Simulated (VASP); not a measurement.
# Na (P6_3/mmc) in VASP: a series of runs

The runs below take Na through single point, relaxation of cell and atoms, with LDA.

Program: VASP 6.6.1. These are calculated values, not measurements. Logs are shortened: lines on timing, memory, paths and dates and some standing lists are left out, and cuts for length are marked.

### 1 The cell of the first run

It takes space group P6_3/mmc (No. 194, hexagonal). The conventional cell has a = 3.611 Å, b = 3.611 Å, c = 5.924 Å, α = 90.00°, β = 90.00°, γ = 120.00°. Within 4.7 Å of Na (site symmetry -6m2) lie 12 Na at 3.61 to 3.62 Å.

### 2 Single point, LDA

The input, INCAR:

```
ALGO = Normal
EDIFF = 1E-6
ENCUT = 520
GGA = CA
ISIF = 2
ISMEAR = 0
LASPH = T
LCHARG = F
LREAL = F
LWAVE = F
NBANDS = 14
NELM = 100
PREC = Accurate
SIGMA = 0.1
```

The input, KPOINTS:

```
k-points
0
Gamma
  12 12 6
```

The input, POSCAR:

```
Na
1.0
    3.6111099524      0.0000000000      0.0000000000
   -1.8055549762      3.1273129547      0.0000000000
    0.0000000000      0.0000000000      5.9237709550
Na
2
Direct
    0.3333333333      0.6666666667      0.2500000000
    0.6666666667      0.3333333333      0.7500000000
```

Potentials or basis: VASP PAW LDA potentials, release 64 (Na_pv).

Launch:

```bash
$ cat potpaw_LDA.64/Na_pv/POTCAR > POTCAR
$ mpirun -np 1 vasp_std > vasp.out
```

OUTCAR:

```text
EDIFF = 1E-6
   ENCUT = 520
   GGA = CA
   ISIF = 2
   ISMEAR = 0
   LASPH = T
   LREAL = F
   NELM = 100
   PREC = Accurate

 ion  position               nearest neighbor table
   1  0.333  0.667  0.250-
   2  0.667  0.333  0.750-

  LATTYP: Found a hexagonal cell.
 ALAT       =     3.6111099524
 C/A-ratio  =     1.6404294062

  Lattice vectors:

 A1 = (   3.6111099524,   0.0000000000,   0.0000000000)
 A2 = (  -1.8055549762,   3.1273129547,   0.0000000000)
 A3 = (   0.0000000000,   0.0000000000,   5.9237709550)

Analysis of symmetry for initial positions (statically):
=====================================================================
 Subroutine PRICEL returns:
 Original cell was already a primitive cell.

 Routine SETGRP: Setting up the symmetry group for a
 hexagonal supercell.

 Subroutine GETGRP returns: Found 24 space group operations
 (whereof 12 operations were pure point group operations)
 out of a pool of 24 trial point group operations.

The static configuration has the point symmetry D_3d.
 The point group associated with its full space group is D_6h.

Analysis of symmetry for dynamics (positions and initial velocities):
=====================================================================
 Subroutine PRICEL returns:
 Original cell was already a primitive cell.

 Routine SETGRP: Setting up the symmetry group for a
 hexagonal supercell.

 Subroutine GETGRP returns: Found 24 space group operations
 (whereof 12 operations were pure point group operations)
 out of a pool of 24 trial point group operations.

The dynamic configuration has the point symmetry D_3d.
 The point group associated with its full space group is D_6h.

 Subroutine INISYM returns: Found 24 space group operations
 (whereof 12 operations are pure point group operations),
 and found     1 'primitive' translations

----------------------------------------------------------------------------------------

                                     Primitive cell

  volume of cell :      66.8976

  direct lattice vectors                    reciprocal lattice vectors
     3.611109952  0.000000000  0.000000000     0.276923166  0.159881664  0.000000000
    -1.805554976  3.127312955  0.000000000     0.000000000  0.319763329  0.000000000
     0.000000000  0.000000000  5.923770955     0.000000000  0.000000000  0.168811388

  length of vectors
     3.611109952  3.611109952  5.923770955     0.319763329  0.319763329  0.168811388

  position of ions in fractional coordinates (direct lattice)
     0.333333333  0.666666667  0.250000000
     0.666666667  0.333333333  0.750000000

  ion indices of the primitive-cell ions
   primitive index   ion index
                 1           1
                 2           2

----------------------------------------------------------------------------------------

 KPOINTS: k-points

Automatic generation of k-mesh.
 Grid dimensions read from file:
 generate k-points for:   12   12    6

 Generating k-lattice:

  Cartesian coordinates                     Fractional coordinates (reciprocal lattice)
     0.023076930  0.013323472  0.000000000     0.083333333 -0.000000000  0.000000000
     0.000000000  0.026646944  0.000000000     0.000000000  0.083333333  0.000000000
     0.000000000  0.000000000  0.028135231     0.000000000  0.000000000  0.166666667

  Length of vectors
     0.026646944  0.026646944  0.028135231

  Shift w.r.t. Gamma in fractional coordinates (k-lattice)
     0.000000000  0.000000000  0.000000000

 Subroutine IBZKPT returns following result:
 ===========================================

 Found     76 irreducible k-points:

 Following reciprocal coordinates:
            Coordinates               Weight
  0.000000  0.000000  0.000000      1.000000
  0.083333  0.000000  0.000000      6.000000
  0.166667  0.000000  0.000000      6.000000
  0.250000  0.000000  0.000000      6.000000
  0.333333  0.000000  0.000000      6.000000
  0.416667  0.000000  0.000000      6.000000
[... 16 lines left out ...]
  0.250000  0.000000  0.166667     12.000000
  0.333333  0.000000  0.166667     12.000000
 [... further k-points ...]
   k-points           NKPTS =     76   k-points in BZ     NKDIM =     76   number of bands    NBANDS=     14
   number of dos      NEDOS =    301   number of ions     NIONS =      2
   total plane-waves  NPLWV =  37632
   dimension x,y,z NGX =    28 NGY =   28 NGZ =   48
   dimension x,y,z NGXF=    56 NGYF=   56 NGZF=   96
   ions per type =               2
   NGX,Y,Z   is equivalent  to a cutoff of  12.89, 12.89, 13.47 a.u.
   NGXF,Y,Z  is equivalent  to a cutoff of  25.78, 25.78, 26.94 a.u.
 SYSTEM =  unknown system
   PREC   = accura    normal or accurate (medium, high low for compatibility)
   ISTART =      0    job   : 0-new  1-cont  2-samecut
   ICHARG =      2    charge: 1-file 2-atom 10-const
   ISPIN  =      1    spin polarized calculation?
   LNONCOLLINEAR =      F non collinear calculations
   LSORBIT =      F    spin-orbit coupling
   LASPH  =      T    aspherical Exc in radial PAW
   ENCUT  =  520.0 eV  38.22 Ry    6.18 a.u.   6.71  6.71 11.01*2*pi/ulx,y,z
   NELM   =    100;   NELMIN=  2; NELMDL= -5     # of ELM steps
   EDIFF  = 0.1E-05   stopping-criterion for ELM
   LREAL  =      F    real-space projection
   EDIFFG = 0.1E-04   stopping-criterion for IOM
   NSW    =      0    number of steps for IOM
   IBRION =     -1    ionic relax: 0-MD 1-quasi-New 2-CG
   NFREE  =      0    steps in history (QN), initial steepest desc. (CG)
   ISIF   =      2    stress and relaxation
   ISYM   =      2    0-nonsym 1-usesym 2-fastsym
   POTIM  = 0.5000    time-step for ionic-motion
   TEBEG  =    0.0;   TEEND  =   0.0 temperature during run
   PSTRESS=    0.0 pullay stress
   NELECT =      14.0000    total number of electrons
   NUPDOWN=      -1.0000    fix difference up-down
   EMIN   =  10.00;   EMAX   =-10.00  energy-range for DOS
   EFERMI =   0.00;   METHOD = LEGACY
   ISMEAR =     0;   SIGMA  =   0.10  broadening in eV -4-tet -1-fermi 0-gaus
   EFERMI_NEDOS =   21; number of points for ismear=-14 and -15
   IALGO  =     38    algorithm
   IMIX   =      4    mixing-type and parameters
     AMIX     =   0.40;   BMIX     =  1.00
     AMIX_MAG =   1.60;   BMIX_MAG =  1.00
  volume/ion in A,a.u.               =      33.45       225.72
  Fermi-wavevector in a.u.,A,eV,Ry     =   0.971958  1.836734 12.853450  0.944702
  Thomas-Fermi vector in A             =   2.102217
   LORBIT       =      0    0 simple, 1 ext, 2 COOP (PROOUT), +10 PAW based schemes
   GGA     = CA    functional components
   LHFCALC =     F    Hartree Fock is set to
   AEXX    =    0.0000 exact exchange contribution
   IVDW    =     0    specifies the selected vdW correction
   LEPSILON=     F    determine dielectric tensor
   LRPA    =     F    only Hartree local field effects (RPA)
 non-spin polarized calculation
 Gauss-broadening in eV      SIGMA  =   0.10
  energy-cutoff  :      520.00
  volume of cell :       66.90
 maximum number of plane-waves:      1834
 NGX is ok and might be reduce to    28
   NGX = 13   NGY = 13   NGZ = 23

 number of electron      14.0000008 magnetization

 Free energy of the ion-electron system (eV)
  ---------------------------------------------------
  ext. energy  EPLUGINS =         0.00000000
  ---------------------------------------------------
  free energy    TOTEN  =        -2.91407848 eV

  energy without entropy =       -2.90894180  energy(sigma->0) =       -2.91151014

 E-fermi :   0.3955     XC(G=0):  -7.0224

 val. band max:        0.3881130507   @ k =   0.4167   0.0833   0.1667
 cond. band min:       0.4244594851   @ k =   0.3333   0.1667   0.3333
 fundamental gap:      0.0363464343
 Fermi energy:         0.3954524883

 k-point     1 :       0.0000    0.0000    0.0000
  band No.  band energies     occupation
      1     -24.4522      2.00000
      2     -24.4085      2.00000
      3     -24.4085      2.00000
      4     -24.4017      2.00000
      5     -24.4017      2.00000
      6     -24.4012      2.00000
      7      -3.0457      2.00000
      8       1.0293      0.00000
      9       1.4525      0.00000
     10      11.0273      0.00000
     11      11.0273      0.00000
     12      11.4618      0.00000
     13      11.4618      0.00000
     14      11.5225      0.00000

 k-point     2 :       0.0833    0.0000    0.0000
  band No.  band energies     occupation
      1     -24.4511      2.00000
      2     -24.4111      2.00000
      3     -24.4093      2.00000
      4     -24.4044      2.00000
      5     -24.4021      2.00000
      6     -24.4016      2.00000
      7      -2.9348      2.00000
      8       1.1255      0.00000
      9       1.5603      0.00000
     10       9.2917      0.00000
     11      10.2690      0.00000
     12      10.7277      0.00000
     13      12.2786      0.00000
     14      12.3250      0.00000

 k-point     3 :       0.1667    0.0000    0.0000
  band No.  band energies     occupation
      1     -24.4478      2.00000
      2     -24.4184      2.00000
      3     -24.4118      2.00000
      4     -24.4116      2.00000
      5     -24.4033      2.00000
      6     -24.4029      2.00000
      7      -2.6036      2.00000
      8       1.4149      0.00000
      9       1.8787      0.00000
     10       7.3094      0.00000
     11       9.4914      0.00000
     12       9.6624      0.00000
     13      10.8585      0.00000
     14      11.9569      0.00000
[... 324 lines left out ...]
 k-point    23 :       0.2500    0.0000    0.1667
  band No.  band energies     occupation
      1     -24.4420      2.00000
      2     -24.4266      2.00000
      3     -24.4232      2.00000
      4     -24.4139      2.00000
      5     -24.4061      2.00000
      6     -24.4058      2.00000
      7      -1.9360      2.00000
      8       0.8741      0.00000
      9       3.5900      0.00000
     10       5.6062      0.00000
     11       7.9052      0.00000
     12       8.9788      0.00000
     13       9.3543      0.00000
     14      11.2213      0.00000

 k-point    24 :       0.3333    0.0000    0.1667
  band No.  band energies     occupation
      1     -24.4426      2.00000
      2     -24.4341      2.00000
      3     -24.4298      2.00000
      4     -24.4167      2.00000
      5     -24.4084      2.00000
      6     -24.4077      2.00000
      7      -1.1833      2.00000
      8       1.5743      0.00000
      9       3.6342      0.00000
     10       4.5743      0.00000
     11       6.3477      0.00000
     12       8.3799      0.00000
     13       8.5423      0.00000
     14      10.2326      0.00000

 [... further k-points ...]

------------------------ aborting loop because EDIFF is reached ----------------------------------------

  FORCE on cell =-STRESS in cart. coord.  units (eV):
  Direction    XX          YY          ZZ          XY          YZ          ZX
  --------------------------------------------------------------------------------------
  -------------------------------------------------------------------------------------
  Total       -0.0047220     -0.0047220      0.0035994      0.0000000     -0.0000000      0.0000000
  in kB       -0.1130911     -0.1130911      0.0862051      0.0000000     -0.0000000      0.0000000
  external PRESSURE =      -0.0466590 kB  Pullay stress =       0.0000000 kB

 VOLUME and BASIS-vectors are now :
 -----------------------------------------------------------------------------
  energy-cutoff  :      520.00
  volume of cell :       66.90
      direct lattice vectors                 reciprocal lattice vectors
     3.611109952  0.000000000  0.000000000     0.276923166  0.159881664  0.000000000
    -1.805554976  3.127312955  0.000000000     0.000000000  0.319763329  0.000000000
     0.000000000  0.000000000  5.923770955     0.000000000  0.000000000  0.168811388

 POSITION                                       TOTAL-FORCE (eV/Angst)
 -----------------------------------------------------------------------------------
     -0.00000      2.08488      1.48094        -0.000000      0.000000      0.000000
      1.80555      1.04244      4.44283         0.000000     -0.000000      0.000000
 -----------------------------------------------------------------------------------
    total drift:                               -0.000000      0.000000     -0.000000

  FREE ENERGIE OF THE ION-ELECTRON SYSTEM (eV)
  ---------------------------------------------------
  free  energy   TOTEN  =        -2.9140784768 eV

  energy  without entropy=       -2.9089418033  energy(sigma->0) =       -2.91151014
```

Wall time 33 s (1 thread of Intel Xeon Platinum 8259CL at 2.50GHz (Skylake/Cascade Lake), shared host); peak memory 0.18 GiB.

Results:

| Quantity | Value |
| --- | --- |
| Free energy | -2.9141 eV |
| Pressure | 0.0 GPa |
| Band gap on the k mesh | zero (band 7 reaches 2.67 eV, above the bottom of band 8 at -1.94 eV) |

Levels at points of the mesh, in eV from the Fermi level:
| k point | band 5 | band 6 | band 7 | band 8 | band 9 | band 10 |
| --- | --- | --- | --- | --- | --- | --- |
| (0.00, 0.00, 0.00) | -24.80 | -24.80 | -3.44 | 0.63 | 1.06 | 10.63 |
| (0.50, 0.00, 0.00) | -24.81 | -24.80 | 0.33 | 0.46 | 4.11 | 4.17 |
| (0.00, 0.00, 0.50) | -24.80 | -24.80 | -2.34 | -2.34 | 5.87 | 5.87 |
| (0.50, 0.00, 0.50) | -24.81 | -24.81 | 1.19 | 1.19 | 1.70 | 1.70 |

### 3 Relaxation of cell and atoms, LDA

The input, INCAR:

```
ALGO     = Normal         # electronic algorithm
EDIFF    = 1E-6           # SCF threshold, eV
EDIFFG   = -0.005         # ionic threshold
ENCUT    = 600            # plane-wave cutoff, eV
GGA      = CA             # functional
IBRION   = 2              # ionic algorithm
ISIF     = 3              # what is computed and relaxed
ISMEAR   = 0              # smearing method
LASPH    = T              # aspherical terms in the spheres
LCHARG   = F              # write CHGCAR
LREAL    = F              # projectors in reciprocal space
LWAVE    = F              # write WAVECAR
NELM     = 80             # most SCF steps
NSW      = 100            # ionic steps
PREC     = Accurate       # precision mode
SIGMA    = 0.1            # smearing width, eV
```

KPOINTS is that of step 2.

POSCAR is that of step 2.

Potentials or basis: VASP PAW LDA potentials, release 64 (Na_pv).

Launch:

```bash
$ cat potpaw_LDA.64/Na_pv/POTCAR > POTCAR
$ mpirun -np 1 vasp_std > vasp.out
```

OUTCAR:

```text
EDIFF = 1E-6
   EDIFFG = -0.005
   ENCUT = 600
   GGA = CA
   IBRION = 2
   ISIF = 3
   ISMEAR = 0
   LASPH = T
   LREAL = F
   NELM = 80
   NSW = 100
   PREC = Accurate

 ion  position               nearest neighbor table
   1  0.333  0.667  0.250-
   2  0.667  0.333  0.750-

  LATTYP: Found a hexagonal cell.
 ALAT       =     3.6111099524
 C/A-ratio  =     1.6404294062

  Lattice vectors:

 A1 = (   3.6111099524,   0.0000000000,   0.0000000000)
 A2 = (  -1.8055549762,   3.1273129547,   0.0000000000)
 A3 = (   0.0000000000,   0.0000000000,   5.9237709550)

Analysis of symmetry for initial positions (statically):
=====================================================================
 Subroutine PRICEL returns:
 Original cell was already a primitive cell.

 Routine SETGRP: Setting up the symmetry group for a
 hexagonal supercell.

 Subroutine GETGRP returns: Found 24 space group operations
 (whereof 12 operations were pure point group operations)
 out of a pool of 24 trial point group operations.

The static configuration has the point symmetry D_3d.
[... 177 lines left out ...]
      4     -24.4016      2.00000
      5     -24.4016      2.00000
      6     -24.4012      2.00000
      7      -3.0457      2.00000
      8       1.0292      0.00000
      9       1.4525      0.00000
     10      11.0274      0.00000
     11      11.0279      0.00000
[... 309 lines left out ...]
 k-point    24 :       0.3333    0.0000    0.1667
  band No.  band energies     occupation
      1     -24.4426      2.00000
      2     -24.4341      2.00000
      3     -24.4297      2.00000
      4     -24.4167      2.00000
      5     -24.4084      2.00000
      6     -24.4077      2.00000
      7      -1.1833      2.00000
      8       1.5743      0.00000
      9       3.6342      0.00000
     10       4.5743      0.00000
     11       6.3477      0.00000

 [... further k-points ...]

------------------------ aborting loop because EDIFF is reached ----------------------------------------

  FORCE on cell =-STRESS in cart. coord.  units (eV):
  Direction    XX          YY          ZZ          XY          YZ          ZX
  --------------------------------------------------------------------------------------
  -------------------------------------------------------------------------------------
  Total       -0.0079314     -0.0079314      0.0007648     -0.0000000      0.0000000     -0.0000000
  in kB       -0.1899548     -0.1899548      0.0183172     -0.0000000      0.0000000     -0.0000000
  external PRESSURE =      -0.1205308 kB  Pullay stress =       0.0000000 kB

 VOLUME and BASIS-vectors are now :
 -----------------------------------------------------------------------------
  energy-cutoff  :      600.00
  volume of cell :       66.90
      direct lattice vectors                 reciprocal lattice vectors
     3.611109952  0.000000000  0.000000000     0.276923166  0.159881664  0.000000000
    -1.805554976  3.127312955  0.000000000     0.000000000  0.319763329  0.000000000
     0.000000000  0.000000000  5.923770955     0.000000000  0.000000000  0.168811388

 POSITION                                       TOTAL-FORCE (eV/Angst)
 -----------------------------------------------------------------------------------
     -0.00000      2.08488      1.48094        -0.000000     -0.000000      0.000000
      1.80555      1.04244      4.44283         0.000000      0.000000      0.000000
 -----------------------------------------------------------------------------------
    total drift:                               -0.000000      0.000000     -0.000000

  FREE ENERGIE OF THE ION-ELECTRON SYSTEM (eV)
  ---------------------------------------------------
  free  energy   TOTEN  =        -2.9140692374 eV

  energy  without entropy=       -2.9089325615  energy(sigma->0) =       -2.91150090

 reached required accuracy - stopping structural energy minimisation
```

CONTCAR:

```text
Na
   1.00000000000000
     3.6111099524000001    0.0000000000000000    0.0000000000000000
    -1.8055549762000001    3.1273129546999998    0.0000000000000000
     0.0000000000000000    0.0000000000000000    5.9237709550000002
  Na
     2
Direct
     0.3333333332999970    0.6666666667000030    0.2500000000000000
     0.6666666667000030    0.3333333332999970    0.7500000000000000

  0.00000000E+00  0.00000000E+00  0.00000000E+00
  0.00000000E+00  0.00000000E+00  0.00000000E+00
```

Run time: 29 s. Hardware: 1 thread of Intel Xeon Platinum 8259CL at 2.50GHz (Skylake/Cascade Lake), shared host; peak memory 0.19 GiB.

Results:

| Item | Value |
| --- | --- |
| Free energy | -2.9141 eV |
| Pressure after relaxing | 0.0 GPa |
| Band gap on the k mesh | zero (band 7 reaches 2.67 eV, above the bottom of band 8 at -1.94 eV) |

Final structure:
```
Na
1.0
     3.61111    0.00000    0.00000
    -1.80555    3.12731    0.00000
     0.00000    0.00000    5.92377
Na
2
Cartesian
  0.0000 2.0849 1.4809
  1.8056 1.0424 4.4428
```

Caveat: the relaxation stopped at its first step, so nothing moved.
